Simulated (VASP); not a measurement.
# NiS: cell size against the level of theory, part 2 of 3

Aim: relax NiS at several levels and hold each cell against experiment. The start is a cell from a database of measured crystal structures.

VASP 6.6.1, plane waves and PAW; the level of theory is named at each step.

Still holding for the runs below: The k-mesh is coarse for a metal.

So far. Step 2 (Relaxation with PBEsol): It ends with forces that vanish by symmetry and a pressure of 0.08 GPa. The volume lies -7.0 % from that of the database's start, which holds the thermal and zero-point expansion of its experiment. The conventional cell has a = 3.408 and c = 5.068 Å. The moments are lost on the way, which shrinks a magnet's cell; a magnetic solution may have been missed.

### Step 3. Relaxation with LDA

This step: LDA, spin-polarised from a ferromagnetic start; plane waves and PAW (Ni, S) (VASP 6.6.1).

LDA, the lowest rung, knows the local density alone.

The input, INCAR:

```
SYSTEM = NiS
PREC = Accurate
ENCUT = 520
EDIFF = 1E-06
NELM = 100
ISMEAR = -1
SIGMA = 0.05
LREAL = .FALSE.
ALGO = Normal
GGA = CA
NBANDS = 26
ISPIN = 2
MAGMOM = 1 1 0 0
LASPH = .TRUE.
LMAXMIX = 4
LORBIT = 11
LWAVE = .FALSE.
LCHARG = .FALSE.
KPAR = 2
IBRION = 2
NSW = 60
ISIF = 3
EDIFFG = -0.01
```

The input, POSCAR:

```
NiS
1.0
    3.4395000000      0.0000000000      0.0000000000
   -1.7197500000      2.9786943763      0.0000000000
    0.0000000000      0.0000000000      5.3514000000
Ni S
2 2
Direct
    0.0000000000      0.0000000000      0.0000000000
    0.0000000000      0.0000000000      0.5000000000
    0.3333333333      0.6666666667      0.2500000000
    0.6666666667      0.3333333333      0.7500000000
```

The input, KPOINTS:

```
Automatic mesh
0
Gamma
7 7 4
0 0 0
```

The projector-augmented-wave data sets are Ni and S (PBE family, release 64).

On the command line:

```
$ mpirun -np 2 vasp_std
```

Log:

```text
[banner, memory and clock lines left out]
running    2 mpi-ranks, on    1 nodes
 distrk:  each k-point on    1 cores,    2 groups
 distr:  one band on    1 cores,    1 groups

 POSCAR found type information on POSCAR NiS
 POSCAR found :  2 types and       4 ions
 [... a notice as in an earlier step ...]

 LDA part: xc-table for (Slater(with rela. corr.)+CA(PZ))
 , standard interpolation
 POSCAR, INCAR and KPOINTS ok, starting setup
 FFT: planning ... GRIDC
 FFT: planning ... GRID_SOFT
 FFT: planning ... GRID
 WAVECAR not read
 entering main loop
       N       E                     dE             d eps       ncg     rms          rms(c)
DAV:   1     0.212303902974E+03    0.21230E+03   -0.14095E+04  2528   0.141E+03
DAV:   2    -0.620315792650E+01   -0.21851E+03   -0.20239E+03  2566   0.302E+02
DAV:   3    -0.256460711551E+02   -0.19443E+02   -0.18454E+02  3036   0.993E+01
DAV:   4    -0.262564920670E+02   -0.61042E+00   -0.60702E+00  3008   0.171E+01
DAV:   5    -0.262747259991E+02   -0.18234E-01   -0.18226E-01  3272   0.309E+00    0.200E+01
DAV:   6    -0.286928820459E+02   -0.24182E+01   -0.25849E+01  2902   0.944E+01    0.242E+01
DAV:   7    -0.239237066860E+02    0.47692E+01   -0.99697E+00  2976   0.726E+01    0.639E+00
DAV:   8    -0.240015167121E+02   -0.77810E-01   -0.93866E-01  2986   0.649E+00    0.214E+00
DAV:   9    -0.239877233616E+02    0.13793E-01   -0.29356E-02  3470   0.255E+00    0.781E-01
DAV:  10    -0.239866534263E+02    0.10699E-02   -0.39188E-03  3578   0.495E-01    0.379E-01
DAV:  11    -0.239864485328E+02    0.20489E-03   -0.87233E-04  3458   0.306E-01    0.109E-01
DAV:  12    -0.239864531863E+02   -0.46535E-05   -0.15177E-04  3662   0.175E-01    0.472E-02
DAV:  13    -0.239864561957E+02   -0.30094E-05   -0.20454E-05  3144   0.430E-02    0.255E-02
DAV:  14    -0.239864549872E+02    0.12085E-05   -0.22970E-06  2404   0.138E-02    0.124E-02
DAV:  15    -0.239864553142E+02   -0.32694E-06   -0.13785E-06  1636   0.927E-03
   1 F= -.23986455E+02 E0= -.23974228E+02  d E =-.239865E+02  mag=     0.0004
 curvature:   0.00 expect dE= 0.000E+00 dE for cont linesearch  0.000E+00
 trial: gam= 0.00000 g(F)=  0.449E-47 g(S)=  0.752E+00 ort = 0.000E+00 (trialstep = 0.100E+01)
 search vector abs. value=  0.752E+00
 bond charge predicted
       N       E                     dE             d eps       ncg     rms          rms(c)
DAV:   1    -0.354368065951E+02   -0.11450E+02   -0.11234E+02  2960   0.142E+02    0.328E+01
DAV:   2    -0.380889556100E+02   -0.26521E+01   -0.86046E+01  2836   0.186E+02    0.318E+01
DAV:   3    -0.241798524058E+02    0.13909E+02   -0.30946E+01  2946   0.127E+02    0.663E+00
DAV:   4    -0.242808887658E+02   -0.10104E+00   -0.49426E+00  3072   0.139E+01    0.522E+00
DAV:   5    -0.241156679103E+02    0.16522E+00   -0.24418E-01  3284   0.880E+00    0.300E+00
DAV:   6    -0.240890587683E+02    0.26609E-01   -0.36532E-02  3808   0.250E+00    0.834E-01
DAV:   7    -0.240865918395E+02    0.24669E-02   -0.78947E-03  2778   0.697E-01    0.400E-01
DAV:   8    -0.240858442626E+02    0.74758E-03   -0.22771E-03  3686   0.358E-01    0.101E-01
DAV:   9    -0.240858181237E+02    0.26139E-04   -0.25511E-04  3632   0.153E-01    0.678E-02
DAV:  10    -0.240858166743E+02    0.14494E-05   -0.13314E-05  2874   0.312E-02    0.505E-02
DAV:  11    -0.240858166993E+02   -0.24939E-07   -0.62109E-06  2794   0.262E-02
   2 F= -.24085817E+02 E0= -.24075841E+02  d E =-.993614E-01  mag=    -0.0000
[...]
3 F= -.24223569E+02 E0= -.24212866E+02  d E =-.237114E+00  mag=    -0.0000
[...]
4 F= -.24223536E+02 E0= -.24212858E+02  d E =-.237081E+00  mag=    -0.0000
[...]
5 F= -.24235956E+02 E0= -.24225094E+02  d E =-.124201E-01  mag=     0.0000
[...]
6 F= -.24242829E+02 E0= -.24232211E+02  d E =-.192928E-01  mag=    -0.0000
[...]
7 F= -.24242832E+02 E0= -.24232206E+02  d E =-.192959E-01  mag=    -0.0000
[...]
8 F= -.24242690E+02 E0= -.24231977E+02  d E =0.141878E-03  mag=    -0.0000
 trial-energy change:    0.000142  1 .order    0.000107   -0.000817    0.001030
 step:   0.4866(harm=  0.5193)  dis= 0.00000  next Energy=   -24.242999 (dE=-0.167E-03)
 bond charge predicted
       N       E                     dE             d eps       ncg     rms          rms(c)
DAV:   1    -0.242477769550E+02   -0.50866E-02   -0.49264E-02  2686   0.314E+00    0.617E-01
DAV:   2    -0.242497261972E+02   -0.19492E-02   -0.38060E-02  2772   0.407E+00    0.633E-01
DAV:   3    -0.242432311094E+02    0.64951E-02   -0.12880E-02  2742   0.255E+00    0.142E-01
DAV:   4    -0.242430263110E+02    0.20480E-03   -0.10066E-03  2868   0.225E-01    0.602E-02
DAV:   5    -0.242430054209E+02    0.20890E-04   -0.32097E-05  3608   0.682E-02    0.357E-02
DAV:   6    -0.242429998938E+02    0.55270E-05   -0.12690E-05  2768   0.257E-02    0.162E-02
DAV:   7    -0.242429985755E+02    0.13183E-05   -0.11381E-06  1492   0.238E-02    0.498E-03
DAV:   8    -0.242429986279E+02   -0.52328E-07   -0.53491E-07  1304   0.506E-03
   9 F= -.24242999E+02 E0= -.24232337E+02  d E =-.166787E-03  mag=     0.0000
 curvature:  -0.26 expect dE=-0.141E-05 dE for cont linesearch -0.850E-06
 trial: gam=-0.06549 g(F)=  0.677E-47 g(S)=  0.542E-05 ort = 0.478E-04 (trialstep = 0.104E+01)
 search vector abs. value=  0.216E-05
 reached required accuracy - stopping structural energy minimisation
```

The job ended after 2.8 min (2 MPI ranks of Intel Xeon Platinum 8259CL at 2.50GHz (Skylake/Cascade Lake), shared host; peak memory 0.38 GiB).

OUTCAR, selected parts (step 3):

```text
 Found     24 irreducible k-points:

   NELECT =      32.0000    total number of electrons

 E-fermi :   9.5206

 spin component 1
 k-point     1 :       0.0000    0.0000    0.0000
  band No.  band energies     occupation
    ...
     12       7.7843      1.00000
     13       7.9882      1.00000
     14       7.9882      1.00000
     15       8.9932      0.99997
     16       9.3354      0.97595
     17      11.2257      0.00000
     18      11.2257      0.00000
     19      12.8026      0.00000
     20      14.6061      0.00000
     21      16.0882      0.00000
    ...

 k-point     2 :       0.1429    0.0000    0.0000
  band No.  band energies     occupation
    ...
     11       7.6079      1.00000
     12       7.9156      1.00000
     13       7.9822      1.00000
     14       7.9993      1.00000
     15       9.2532      0.99527
     16       9.6277      0.10501
     17      10.2822      0.00000
     18      11.0607      0.00000
     19      14.0059      0.00000
     20      15.6434      0.00000
    ...

 k-point     3 :       0.2857    0.0000    0.0000
  band No.  band energies     occupation
    ...
     12       7.8180      1.00000
     13       7.8766      1.00000
     14       7.9802      1.00000
     15       8.9023      1.00000
     16       9.2170      0.99770
     17      10.3000      0.00000
     18      11.1241      0.00000
     19      14.1839      0.00000
     20      15.5287      0.00000
     21      15.7484      0.00000
    ...

 k-point     4 :       0.4286    0.0000    0.0000
  band No.  band energies     occupation
    ...
     12       7.5669      1.00000
     13       7.7009      1.00000
     14       8.0071      1.00000
     15       8.2607      1.00000
     16       8.7757      1.00000
     17      10.3529      0.00000
     18      11.3471      0.00000
     19      14.1055      0.00000
     20      14.5993      0.00000
     21      15.0723      0.00000
    ...

  Total        0.0149902      0.0149902     -0.0001508      0.0000000      0.0000000      0.0000000
  in kB        0.4822988      0.4822988     -0.0048518      0.0000000      0.0000000      0.0000000
  external PRESSURE =       0.3199153 kB  Pullay stress =       0.0000000 kB

  energy-cutoff  :      520.00
  volume of cell :       49.80
      direct lattice vectors                 reciprocal lattice vectors
     3.388008447  0.000000000  0.000000000     0.295158650  0.170409926  0.000000000
    -1.694004223  2.934101383  0.000000000    -0.000000000  0.340819852  0.000000000
    -0.000000000 -0.000000000  5.009344589     0.000000000 -0.000000000  0.199626914

 POSITION                                       TOTAL-FORCE (eV/Angst)
 -----------------------------------------------------------------------------------
      0.00000      0.00000      0.00000         0.000000      0.000000     -0.000000
      0.00000     -0.00000      2.50467         0.000000      0.000000     -0.000000
     -0.00000      1.95607      1.25234        -0.000000      0.000000      0.000000
      1.69400      0.97803      3.75701         0.000000     -0.000000     -0.000000
 -----------------------------------------------------------------------------------
    total drift:                               -0.000000     -0.000000     -0.000000

  FREE ENERGIE OF THE ION-ELECTRON SYSTEM (eV)
  ---------------------------------------------------
  free  energy   TOTEN  =       -24.2429986279 eV

  energy  without entropy=      -24.2216747956  energy(sigma->0) =      -24.23233671

 total charge
# of ion       s       p       d       tot
------------------------------------------
    1        0.433   0.548   8.496   9.477
    2        0.433   0.548   8.496   9.477
    3        1.346   2.274   0.000   3.620
    4        1.346   2.274   0.000   3.620
--------------------------------------------------
tot          3.559   5.643  16.992  26.194

 magnetization (x)
# of ion       s       p       d       tot
------------------------------------------
    1        0.000   0.000   0.000   0.000
    2        0.000   0.000   0.000   0.000
    3        0.000  -0.000   0.000  -0.000
    4        0.000  -0.000   0.000  -0.000
--------------------------------------------------
tot          0.000   0.000   0.000   0.000

[... 9 parts as in an earlier step ...]

[... 5 further parts left out ...]
```

The PAW data sets were made with PBE, though LDA sets exist; this is a small mismatch. After so large a change of volume the plane waves of the start cell no longer fit, so the final stress carries a basis-set error.

The steps of the relaxation:

| step | energy less that of the first step (eV) | largest force (eV/Å) | pressure (GPa) | volume (Å³) |
| --- | --- | --- | --- | --- |
| 1 | 0.0000 | 0.0000 | -13.13 | 54.83 |
| 2 | -0.0994 | 0.0000 | 14.66 | 46.38 |
| 3 | -0.2371 | 0.0000 | 0.30 | 49.74 |
| 4 | -0.2371 | 0.0000 | 0.58 | 49.64 |
| 5 | -0.2495 | 0.0000 | 0.52 | 49.66 |
| 6 | -0.2564 | 0.0000 | 0.45 | 49.68 |
| 7 | -0.2564 | 0.0000 | 0.45 | 49.68 |
| 8 | -0.2562 | 0.0000 | -0.56 | 49.97 |
| 9 | -0.2565 | 0.0000 | 0.03 | 49.80 |

| conventional cell, symmetrised | before | after | change |
| --- | --- | --- | --- |
| a (Å) | 3.439 | 3.388 | -1.5 % |
| b (Å) | 3.439 | 3.388 | -1.5 % |
| c (Å) | 5.351 | 5.009 | -6.4 % |
| volume (Å³/atom) | 13.71 | 12.45 | -9.2 % |

The relaxed structure:

```cif
data_structure
_symmetry_space_group_name_H-M 'P 1'
_symmetry_Int_Tables_number 1
_cell_length_a 3.3880
_cell_length_b 3.3880
_cell_length_c 5.0093
_cell_angle_alpha 90.000
_cell_angle_beta 90.000
_cell_angle_gamma 120.000
_cell_volume 49.80
loop_
_atom_site_label
_atom_site_type_symbol
_atom_site_fract_x
_atom_site_fract_y
_atom_site_fract_z
_atom_site_occupancy
Ni1 Ni 0.00000 0.00000 0.00000 1
Ni2 Ni 0.00000 0.00000 0.50000 1
S3 S 0.33333 0.66667 0.25000 1
S4 S 0.66667 0.33333 0.75000 1
```

Numbers from this step:

```yaml
free_energy_toten: -24.24 eV
energy_at_zero_smearing: -24.23 eV
fermi_energy: 9.521 eV
pressure: 0.03199 GPa
scf_cycles_over_all_ionic_steps: 78
```

It ends at 12.45 Å³/atom, -9.2 % from the start, with 0.03 GPa left. The conventional cell has a = 3.388 and c = 5.009 Å. The moments are lost on the way, which shrinks a magnet's cell; a magnetic solution may have been missed.

### Step 4. Relaxation with PBE

This step: PBE, spin-polarised from a ferromagnetic start; plane waves and PAW (Ni, S) (VASP 6.6.1).

PBE, the usual starting point, adds the gradient of the density.

INCAR, as its differences from that of step 3:

```diff
@@ -9,3 +9,3 @@
 ALGO = Normal
-GGA = CA
+GGA = PE
 NBANDS = 26
```

POSCAR is that of step 3.

KPOINTS is that of step 3.

On the command line:

```
$ mpirun -np 2 vasp_std
```

Log:

```text
[banner, memory and clock lines left out]
running    2 mpi-ranks, on    1 nodes
[...]
LDA part: xc-table for (Slater+PW92), standard interpolation
 POSCAR, INCAR and KPOINTS ok, starting setup
[...]
entering main loop
       N       E                     dE             d eps       ncg     rms          rms(c)
DAV:   1     0.215740230133E+03    0.21574E+03   -0.14126E+04  2528   0.141E+03
DAV:   2    -0.245387214148E+01   -0.21819E+03   -0.20203E+03  2574   0.303E+02
DAV:   3    -0.217336992552E+02   -0.19280E+02   -0.18314E+02  3060   0.986E+01
DAV:   4    -0.223300493132E+02   -0.59635E+00   -0.59311E+00  2978   0.169E+01
[...]
DAV:  12    -0.202840210633E+02   -0.33839E-04   -0.69814E-05  3648   0.108E-01    0.435E-02
DAV:  13    -0.202840287066E+02   -0.76433E-05   -0.13263E-05  2912   0.374E-02    0.213E-02
DAV:  14    -0.202840288655E+02   -0.15892E-06   -0.35447E-06  2442   0.193E-02
   1 F= -.20284029E+02 E0= -.20271795E+02  d E =-.202840E+02  mag=     0.0004
[... from here on, the cycles between the ionic steps are left out ...]
   2 F= -.20300428E+02 E0= -.20288646E+02  d E =-.163989E-01  mag=     0.0000
   3 F= -.20302791E+02 E0= -.20290905E+02  d E =-.187622E-01  mag=    -0.0000
   4 F= -.20307434E+02 E0= -.20295241E+02  d E =-.464257E-02  mag=    -0.0000
   5 F= -.20309434E+02 E0= -.20297037E+02  d E =-.664289E-02  mag=    -0.0000
[...]
reached required accuracy - stopping structural energy minimisation
```

Elapsed: 1.9 min, on 2 MPI ranks; peak memory 0.45 GiB.

OUTCAR, selected parts (step 4):

```text
  Total        0.0305615      0.0305615     -0.0373590     -0.0000000     -0.0000000      0.0000000
  in kB        0.9160508      0.9160508     -1.1197972     -0.0000000     -0.0000000      0.0000000
  external PRESSURE =       0.2374348 kB  Pullay stress =       0.0000000 kB

 POSITION                                       TOTAL-FORCE (eV/Angst)
 -----------------------------------------------------------------------------------
     -1.72331      2.98485      0.00000         0.000000     -0.000000      0.000000
     -0.00000      0.00000      2.59789         0.000000      0.000000      0.000000
     -0.00000      1.98990      1.29894        -0.000000      0.000000     -0.000000
      1.72331      0.99495      3.89683         0.000000     -0.000000      0.000000
 -----------------------------------------------------------------------------------
    total drift:                               -0.000000      0.000000     -0.000000

  FREE ENERGIE OF THE ION-ELECTRON SYSTEM (eV)
  ---------------------------------------------------
  free  energy   TOTEN  =       -20.3094339257 eV

  energy  without entropy=      -20.2846398037  energy(sigma->0) =      -20.29703686

 magnetization (x)
# of ion       s       p       d       tot
------------------------------------------
    1       -0.000  -0.000  -0.000  -0.000
    2       -0.000  -0.000  -0.000  -0.000
    3       -0.000   0.000   0.000   0.000
    4       -0.000   0.000   0.000   0.000
--------------------------------------------------
tot         -0.000  -0.000  -0.000  -0.000

[... 2 parts as in an earlier step ...]

[... 2 further parts left out ...]
[key lines of the parts left out:]
E-fermi :   8.7182
```

Relaxation path:

| step | energy less that of the first step (eV) | largest force (eV/Å) | pressure (GPa) | volume (Å³) |
| --- | --- | --- | --- | --- |
| 1 | 0.0000 | 0.0000 | -3.07 | 54.83 |
| 2 | -0.0164 | 0.0000 | 1.93 | 52.77 |
| 3 | -0.0188 | 0.0000 | 0.58 | 53.29 |
| 4 | -0.0234 | 0.0000 | 0.25 | 53.37 |
| 5 | -0.0254 | 0.0000 | 0.02 | 53.45 |

| conventional cell, symmetrised | before | after | change |
| --- | --- | --- | --- |
| a (Å) | 3.439 | 3.447 | +0.2 % |
| b (Å) | 3.439 | 3.447 | +0.2 % |
| c (Å) | 5.351 | 5.196 | -2.9 % |
| volume (Å³/atom) | 13.71 | 13.36 | -2.5 % |

The relaxed structure:

```xyz
4
Lattice="3.4466 0.0000 0.0000 -1.7233 2.9849 0.0000 0.0000 0.0000 5.1958" Properties=species:S:1:pos:R:3 pbc="T T T"
Ni    0.0000    0.0000    0.0000
Ni    0.0000    0.0000    2.5979
S     0.0000    1.9899    1.2989
S     1.7233    0.9950    3.8968
```

It ends at 13.36 Å³/atom, -2.5 % from the start, with 0.02 GPa left. The conventional cell has a = 3.447 and c = 5.196 Å. Against its usual tendency, PBE gives a cell smaller than the listed one. The moments are lost on the way, which shrinks a magnet's cell; a magnetic solution may have been missed.

(Part 2 of 3 ends here.)

[Lines on the potential files, build, host, timing and source positions are cut from VASP's logs without a mark.]

[Logs are printed without paths, hosts, clocks, repeated set-up lines and the standing remarks that a program may print on its own settings, such as how far it seeks lower states.]

[Hosts, paths, dates, database ids (printed as entryN), source tags and the programs' standing remarks are cut or masked in the printed files.]

[A measured line is paired with the nearest computed mode of its activity, which favours agreement.]

[In band tables of VASP the shares of atoms and orbitals are scaled to a sum of 1 inside the atoms' spheres.]
